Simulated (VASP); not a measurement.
A run of VASP 6.6.1:

File INCAR:

```
PREC     = Accurate       # precision mode
ENCUT    = 600            # plane-wave cutoff, eV
EDIFF    = 1E-6           # SCF threshold, eV
ISMEAR   = -1             # smearing method
SIGMA    = 0.05           # smearing width, eV
LREAL    = F              # projectors in reciprocal space
LASPH    = T              # aspherical terms in the spheres
NELM     = 120            # most SCF steps
ALGO     = Fast           # electronic algorithm
ISIF     = 2              # what is computed and relaxed
LWAVE    = F              # write WAVECAR
LCHARG   = F              # write CHGCAR
ISPIN    = 2              # spin polarisation
MAGMOM   = 0 0 0 1 1      # initial moments
LORBIT   = 11             # projections on sites
LMAXMIX  = 6              # l up to which the mixer works
GGA      = PE             # functional
NBANDS   = 32             # bands
```

File KPOINTS:

```
regular mesh
0
Gamma
  7 7 7
```

File POSCAR:

```
LaNi2As2
1.0
   -2.0553376152      2.0553376152      5.0182108307
    2.0553376152     -2.0553376152      5.0182108307
    2.0553376152      2.0553376152     -5.0182108307
La As Ni
1 2 2
Direct
    0.0000000000      0.0000000000      0.0000000000
    0.3618391400      0.3618391400      0.0000000000
    0.6381608600      0.6381608600      0.0000000000
    0.7500000000      0.2500000000      0.5000000000
    0.2500000000      0.7500000000      0.5000000000
```

File KPOINTS_OPT:

```
path GXYSGZS1NPY1Z,XP
10
line-mode
reciprocal
 0.0000000000  0.0000000000  0.0000000000  G
 0.5000000000 -0.5000000000  0.0000000000  X

 0.5000000000 -0.5000000000  0.0000000000  X
 0.5000000000 -0.5000000000  0.0838761598  Y

 0.5000000000 -0.5000000000  0.0838761598  Y
 0.2919380799 -0.2919380799  0.2919380799  S

 0.2919380799 -0.2919380799  0.2919380799  S
 0.0000000000  0.0000000000  0.0000000000  G

 0.0000000000  0.0000000000  0.0000000000  G
 0.5000000000  0.5000000000 -0.5000000000  Z

 0.5000000000  0.5000000000 -0.5000000000  Z
 0.7080619201  0.2919380799 -0.2919380799  S1

 0.7080619201  0.2919380799 -0.2919380799  S1
 0.5000000000  0.0000000000  0.0000000000  N

 0.5000000000  0.0000000000  0.0000000000  N
 0.7500000000 -0.2500000000 -0.2500000000  P

 0.7500000000 -0.2500000000 -0.2500000000  P
 0.9161238402  0.0838761598 -0.5000000000  Y1

 0.9161238402  0.0838761598 -0.5000000000  Y1
 0.5000000000  0.5000000000 -0.5000000000  Z

 0.5000000000 -0.5000000000  0.0000000000  X
 0.7500000000 -0.2500000000 -0.2500000000  P
```

Potentials or basis: VASP PAW PBE potentials, release 64 (La, As, Ni).

Launch:

```sh
$ cat potpaw_PBE.64/La/POTCAR potpaw_PBE.64/As/POTCAR potpaw_PBE.64/Ni/POTCAR > POTCAR
$ mpirun -np 1 vasp_std > vasp.out
```

Hardware: 1 thread of Intel(R) Xeon(R) 6975P-C (Granite Rapids), on a shared host.

Question: How long does it take, and how much memory?

Answer: It took 18 min on 1 thread of Intel(R) Xeon(R) 6975P-C (Granite Rapids), with other jobs on the host, peak memory 0.58 GiB. Counts: scf iterations 65, k points 40.
